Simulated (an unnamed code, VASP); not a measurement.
# CdTe in two plane-wave programs, part 2 of 2

Wanted: the spread between two codes on one cell, functional and k mesh. The structure shown comes from an earlier run, which isn't shown and may have moved the atoms alone.

VASP 6.6.1 and the unnamed code.

So far: The structure; the unnamed code: elastic constants, LDA.

### Step 3. VASP: elastic constants, LDA

Level of this step: LDA; plane waves and PAW (Cd, Te) (VASP).

The same cell, functional (in two slightly different forms), mesh and smearing now go to VASP, with its own data sets.

Lines of VASP's logs that name or quote its potential files are left out.

The input, INCAR:

```
SYSTEM = CdTe
PREC = Accurate
ENCUT = 500
EDIFF = 1E-08
NELM = 120
ISMEAR = 0
SIGMA = 0.02
LREAL = .FALSE.
ALGO = Normal
GGA = PW92
NBANDS = 15
LORBIT = 11
LWAVE = .FALSE.
LCHARG = .FALSE.
ISIF = 3
IBRION = 6
NFREE = 2
POTIM = 0.015
NSW = 1
LASPH = .TRUE.
GGA_COMPAT = .FALSE.
EFERMI = MIDGAP
KPAR = 2
```

The input, POSCAR:

```
CdTe
1.0
    0.0000000000      3.2043571842      3.2043571842
    3.2043571842      0.0000000000      3.2043571842
    3.2043571842      3.2043571842      0.0000000000
Cd Te
1 1
Direct
    0.0000000000      0.0000000000      0.0000000000
    0.2500000000      0.2500000000      0.2500000000
```

The input, KPOINTS:

```
Automatic mesh
0
Gamma
8 8 8
0 0 0
```

The projector-augmented-wave data sets are Cd and Te (LDA family, release 64).

Started as:

```
$ mpirun -np 2 vasp_std
```

Numbers of over 12 decimals in the logs are rounded to 6 here.

The program printed:

```text
[banner, memory and clock lines left out]
running    2 mpi-ranks, on    1 nodes
 distrk:  each k-point on    1 cores,    2 groups
 distr:  one band on    1 cores,    1 groups

 POSCAR found type information on POSCAR CdTe
 POSCAR found :  2 types and       2 ions
|                                                                             |
|               ----> ADVICE to this user running VASP <----                  |
|                                                                             |
|     You enforced a specific xc type in the INCAR file but a different       |
|     [... a line on the potential file left out ...]
|     I HOPE YOU KNOW WHAT YOU ARE DOING!                                     |
|                                                                             |

 LDA part: xc-table for (Slater(with rela. corr.)+PW92), standard interpolation
 POSCAR, INCAR and KPOINTS ok, starting setup
 FFT: planning ... GRIDC
 FFT: planning ... GRID_SOFT
 FFT: planning ... GRID
 WAVECAR not read
 entering main loop
       N       E                     dE             d eps       ncg     rms          rms(c)
DAV:   1     0.101450784870E+03    0.10145E+03   -0.81821E+03   878   0.102E+03
DAV:   2    -0.244813809339E+01   -0.10390E+03   -0.98910E+02   989   0.251E+02
DAV:   3    -0.625046484491E+01   -0.38023E+01   -0.37943E+01  1087   0.500E+01
DAV:   4    -0.628596436770E+01   -0.35500E-01   -0.35497E-01  1221   0.428E+00
DAV:   5    -0.628604960668E+01   -0.85239E-04   -0.85237E-04  1178   0.206E-01    0.605E+00
DAV:   6    -0.606841290253E+01    0.21764E+00   -0.38492E-01   997   0.825E+00    0.486E+00
DAV:   7    -0.604653009978E+01    0.21883E-01   -0.97588E-02  1031   0.220E+00    0.176E+00
DAV:   8    -0.604466900451E+01    0.18611E-02   -0.10382E-02  1010   0.129E+00    0.457E-01
DAV:   9    -0.604439984241E+01    0.26916E-03   -0.77834E-04  1073   0.320E-01    0.121E-01
DAV:  10    -0.604438999610E+01    0.98463E-05   -0.89538E-05  1055   0.870E-02    0.542E-02
DAV:  11    -0.604439360933E+01   -0.36132E-05   -0.21167E-05  1068   0.436E-02    0.306E-02
DAV:  12    -0.604439272689E+01    0.88244E-06   -0.19711E-06  1033   0.132E-02    0.154E-02
DAV:  13    -0.604439265319E+01    0.73692E-07   -0.63023E-07   961   0.412E-03    0.302E-03
DAV:  14    -0.604439264733E+01    0.58599E-08   -0.47884E-08  1192   0.241E-03
   1 F= -.60443926E+01 E0= -.60443926E+01  d E =-.438934-120
[... from here on, the cycles between the ionic steps are left out ...]
   2 F= -.60432637E+01 E0= -.60432637E+01  d E =-.126097E-98
   3 F= -.60400038E+01 E0= -.60400038E+01  d E =-.828287-125
   9 F= -.60424084E+01 E0= -.60424084E+01  d E =-.756037-112
  10 F= -.60424083E+01 E0= -.60424083E+01  d E =-.750558-112
  11 F= -.60424083E+01 E0= -.60424083E+01  d E =-.756841-112
  12 F= -.60424083E+01 E0= -.60424083E+01  d E =-.750614-112
  13 F= -.60424083E+01 E0= -.60424083E+01  d E =-.756471-112
  14 F= -.60438403E+01 E0= -.60438403E+01  d E =-.328822-116
  15 F= -.60438403E+01 E0= -.60438403E+01  d E =-.329290-116
  16 F= -.60438363E+01 E0= -.60438363E+01  d E =-.329517-116
 Finite differences progress:
  Degree of freedom:   8/  8
  Displacement:        1/  2
  Total:              15/ 16
 bond charge predicted
       N       E                     dE             d eps       ncg     rms          rms(c)
DAV:   1    -0.604331515497E+01    0.52110E-03   -0.26031E-01  2934   0.222E+00    0.186E-01
DAV:   2    -0.604387574507E+01   -0.56059E-03   -0.70357E-03  3207   0.467E-01    0.849E-02
DAV:   3    -0.604383885238E+01    0.36893E-04   -0.11959E-04  3803   0.744E-02    0.344E-02
DAV:   4    -0.604383632142E+01    0.25310E-05   -0.10330E-05  3533   0.229E-02    0.118E-02
DAV:   5    -0.604383623416E+01    0.87264E-07   -0.89009E-07  3473   0.668E-03    0.519E-03
DAV:   6    -0.604383625769E+01   -0.23535E-07   -0.11225E-07  3711   0.200E-03    0.101E-03
DAV:   7    -0.604383625070E+01    0.69981E-08   -0.18269E-08  3114   0.912E-04
  17 F= -.60438363E+01 E0= -.60438363E+01  d E =-.328674-116
 Finite differences progress:
  Degree of freedom:   8/  8
  Displacement:        2/  2
  Total:              16/ 16
```

OUTCAR, selected parts (step 3):

```text
ion  position               nearest neighbor table
   1  0.000  0.000  0.000-   2 2.78   2 2.78   2 2.78   2 2.78
   2  0.250  0.250  0.250-   1 2.78   1 2.78   1 2.78   1 2.78

  LATTYP: Found a face centered cubic cell.
 ALAT       =     6.4087143684

 Subroutine GETGRP returns: Found 24 space group operations
 (whereof 24 operations were pure point group operations)

The static configuration has the point symmetry T_d .

 Found     29 irreducible k-points:

   k-points           NKPTS =     29   k-points in BZ     NKDIM =     29   number of bands    NBANDS=     15

   dimension x,y,z NGX =    36 NGY =   36 NGZ =   36
   dimension x,y,z NGXF=    72 NGYF=   72 NGZF=   72

   ENCUT  =  500.0 eV  36.75 Ry    6.06 a.u.   8.26  8.26  8.26*2*pi/ulx,y,z

   NELECT =      18.0000    total number of electrons

 k-points in reciprocal lattice and weights: Automatic mesh
   0.00000000  0.00000000  0.00000000       0.002
   0.12500000  0.00000000  0.00000000       0.016
   0.25000000  0.00000000  0.00000000       0.016
   0.37500000  0.00000000  0.00000000       0.016
   0.50000000  0.00000000  0.00000000       0.008
   0.12500000  0.12500000  0.00000000       0.012
   0.25000000  0.12500000  0.00000000       0.047
   0.37500000  0.12500000  0.00000000       0.047
   0.50000000  0.12500000  0.00000000       0.047
[...]
-0.37500000  0.50000000  0.12500000       0.023
  -0.25000000  0.50000000  0.25000000       0.012

 average (electrostatic) potential at core
       1 -39.6438       2 -92.0717

 E-fermi :   2.8099

 k-point     1 :       0.0000    0.0000    0.0000
  band No.  band energies     occupation
    ...
      5      -5.6556      2.00000
      6      -5.6554      2.00000
      7       2.4638      2.00000
      8       2.4766      2.00000
      9       2.4885      2.00000
     10       3.1313      0.00000
     11       6.9463      0.00000
     12       6.9566      0.00000
     13       6.9679      0.00000
     14       9.7415      0.00000
    ...

 k-point     2 :       0.1250    0.0000    0.0000
  band No.  band energies     occupation
    ...
      5      -5.6568      2.00000
      6      -5.6567      2.00000
      7       1.1564      2.00000
      8       2.3191      2.00000
      9       2.3383      2.00000
     10       4.0599      0.00000
     11       6.9443      0.00000
     12       7.1678      0.00000
     13       7.1901      0.00000
     14      10.5168      0.00000
    ...

 k-point     3 :       0.2500    0.0000    0.0000
  band No.  band energies     occupation
    ...
      5      -5.6573      2.00000
      6      -5.6564      2.00000
      7      -0.4197      2.00000
      8       1.9979      2.00000
      9       2.0235      2.00000
     10       4.3728      0.00000
     11       7.5134      0.00000
     12       7.5537      0.00000
     13       7.7598      0.00000
     14      10.5680      0.00000
    ...

  Total        0.1070215      0.1087997      0.1087997      0.0000000      0.0991792      0.0000000
  in kB        2.6057271      2.6490211      2.6490211      0.0000000      2.4147849      0.0000000
  external PRESSURE =       2.6345898 kB  Pullay stress =       0.0000000 kB

  energy-cutoff  :      500.00
  volume of cell :       65.80
      direct lattice vectors                 reciprocal lattice vectors
     0.000000000  3.204357184  3.204357184    -0.156037536  0.156037536  0.156037536
     3.204357184  0.000000000  3.204357184     0.156037536 -0.156037536  0.156037536
     3.204357184  3.204357184  0.000000000     0.156037536  0.156037536 -0.156037536

 POSITION                                       TOTAL-FORCE (eV/Angst)
 -----------------------------------------------------------------------------------
      0.00000      0.00000      0.00000        -0.074230      0.000000      0.000000
      1.58718      1.60218      1.60218         0.074230      0.000000      0.000000
 -----------------------------------------------------------------------------------
    total drift:                               -0.000119      0.000000      0.000000

  FREE ENERGIE OF THE ION-ELECTRON SYSTEM (eV)
  ---------------------------------------------------
  free  energy   TOTEN  =        -6.0438362507 eV

  energy  without entropy=       -6.0438362507  energy(sigma->0) =       -6.04383625

  SYMMETRIZED ELASTIC MODULI (kBar)
 Direction    XX          YY          ZZ          XY          YZ          ZX
 --------------------------------------------------------------------------------
 XX         594.5196    410.7537    410.7537     -0.0000     -0.0000     -0.0000
 YY         410.7537    594.5196    410.7537      0.0000     -0.0000      0.0000
 ZZ         410.7537    410.7537    594.5196     -0.0000      0.0000      0.0000
 XY          -0.0000      0.0000     -0.0000    430.4877      0.0000      0.0000
 YZ          -0.0000     -0.0000      0.0000      0.0000    430.4877      0.0000
 ZX          -0.0000      0.0000      0.0000      0.0000      0.0000    430.4877
 --------------------------------------------------------------------------------

 Eigenvectors and eigenvalues of the dynamical matrix
 ----------------------------------------------------

   1 f  =    4.493836 THz    28.235604 2PiTHz  149.898232 cm-1    18.585004 meV
             X         Y         Z           dx          dy          dz
      0.000000  0.000000  0.000000     0.000000    0.728672    0.000000
      1.602179  1.602179  1.602179     0.000000   -0.684863    0.000000

   2 f  =    4.493836 THz    28.235604 2PiTHz  149.898232 cm-1    18.585004 meV
             X         Y         Z           dx          dy          dz
      0.000000  0.000000  0.000000     0.728672    0.000000    0.000000
      1.602179  1.602179  1.602179    -0.684863    0.000000    0.000000

   3 f  =    4.493836 THz    28.235604 2PiTHz  149.898232 cm-1    18.585004 meV
             X         Y         Z           dx          dy          dz
      0.000000  0.000000  0.000000     0.000000    0.000000    0.728672
      1.602179  1.602179  1.602179     0.000000    0.000000   -0.684863

   4 f/i=    0.003061 THz     0.019231 2PiTHz    0.102092 cm-1     0.012658 meV
             X         Y         Z           dx          dy          dz
      0.000000  0.000000  0.000000    -0.684863    0.000000    0.000000
      1.602179  1.602179  1.602179    -0.728672    0.000000    0.000000

   5 f/i=    0.003061 THz     0.019231 2PiTHz    0.102092 cm-1     0.012658 meV
             X         Y         Z           dx          dy          dz
      0.000000  0.000000  0.000000     0.000000   -0.684863    0.000000
      1.602179  1.602179  1.602179     0.000000   -0.728672    0.000000

   6 f/i=    0.003061 THz     0.019231 2PiTHz    0.102092 cm-1     0.012658 meV
             X         Y         Z           dx          dy          dz
      0.000000  0.000000  0.000000     0.000000    0.000000   -0.684863
      1.602179  1.602179  1.602179     0.000000    0.000000   -0.728672

 ELASTIC MODULI CONTR FROM IONIC RELAXATION (kBar)
 Direction    XX          YY          ZZ          XY          YZ          ZX
 --------------------------------------------------------------------------------
 XX          -0.0000     -0.0000     -0.0000      0.0000     -0.0000      0.0000
 YY          -0.0000     -0.0000     -0.0000      0.0000     -0.0000      0.0000
 ZZ          -0.0000     -0.0000     -0.0000     -0.0000     -0.0000      0.0000
 XY           0.0000      0.0000     -0.0000   -215.5960     -0.0000     -0.0000
 YZ          -0.0000     -0.0000     -0.0000     -0.0000   -215.5960      0.0000
 ZX           0.0000      0.0000      0.0000     -0.0000      0.0000   -215.5960
 --------------------------------------------------------------------------------

 TOTAL ELASTIC MODULI (kBar)
 Direction    XX          YY          ZZ          XY          YZ          ZX
 --------------------------------------------------------------------------------
 XX         594.5196    410.7537    410.7537     -0.0000     -0.0000     -0.0000
 YY         410.7537    594.5196    410.7537      0.0000     -0.0000      0.0000
 ZZ         410.7537    410.7537    594.5196     -0.0000      0.0000      0.0000
 XY          -0.0000      0.0000     -0.0000    214.8917     -0.0000     -0.0000
 YZ          -0.0000     -0.0000      0.0000     -0.0000    214.8917      0.0000
 ZX          -0.0000      0.0000      0.0000     -0.0000      0.0000    214.8917
 --------------------------------------------------------------------------------

 total charge
# of ion       s       p       d       tot
------------------------------------------
    1        0.490   0.340   9.521  10.351
    2        1.357   2.065   0.025   3.447
--------------------------------------------------
tot          1.847   2.405   9.546  13.798

[... 3 further parts left out ...]
```

CONTCAR:

```
CdTe
   1.00000000000000
     0.0000000000000000    3.2043571842000000    3.2043571842000000
     3.2043571842000000    0.0000000000000000    3.2043571842000000
     3.2043571842000000    3.2043571842000000    0.0000000000000000
  Cd              Te
     1     1
Direct
     0.0000000000000000    0.0000000000000000    0.0000000000000000
     0.2523405630424039    0.2476594369575961    0.2476594369575961
```

The last energy, forces, stress and levels in OUTCAR belong to the last displaced cell, not to the cell of POSCAR.

Levels, forces or a CONTCAR printed for this step are those of its last displaced cell, not of the structure at rest.

### Step 4. Comparison

Known differences besides the potentials themselves: the data sets hold 36 valence electrons in the unnamed code (on its default PAW (the set named soft_2) files) and 18 in VASP; the cutoff is 420 eV in the unnamed code and 500 eV in VASP; VASP's log shows a relativistic correction to its local exchange, the unnamed code's none; VASP takes each elastic constant from one size of strain, the unnamed code from those that its log lists. Total energies have different zeros and are not compared.

Compared:

| quantity | unnamed code | VASP | difference |
| --- | --- | --- | --- |
| C11 (GPa) | 58.5 | 59.5 | -1.59 % |
| C22 (GPa) | 58.5 | 59.5 | -1.59 % |
| C33 (GPa) | 58.5 | 59.5 | -1.59 % |
| C12 (GPa) | 40.0 | 41.1 | -2.51 % |
| C13 (GPa) | 40.0 | 41.1 | -2.51 % |
| C23 (GPa) | 40.0 | 41.1 | -2.51 % |
| C44 (GPa) | 21.6 | 21.5 | +0.34 % |
| C55 (GPa) | 21.6 | 21.5 | +0.34 % |
| C66 (GPa) | 21.6 | 21.5 | +0.34 % |

### Step 5. Results

* difference in C12 (elastic constants, LDA): -2.5 %

In words: The difference in C12 is -2.5 % (elastic constants, LDA), within the 5 % picked in this series as the mark of a large difference. The data sets hold unlike numbers of valence electrons (36 in the unnamed code and 18 in VASP), so part of the differences may come from the potentials. 2 further pairs of this series are not shown here. Such differences can come from data sets, numerical settings and the points named under the comparisons, not from the functional's error against experiment.

[Lines on the potential files, build, host, timing and source positions are cut from VASP's logs without a mark.]

[Logs are printed without paths, hosts, clocks, repeated set-up lines and the standing remarks that a program may print on its own settings, such as how far it seeks lower states.]

[Hosts, paths, dates, database ids (printed as entryN), source tags and the programs' standing remarks are cut or masked in the printed files.]

[VASP runs that did not converge can be left out without a line of their own.]
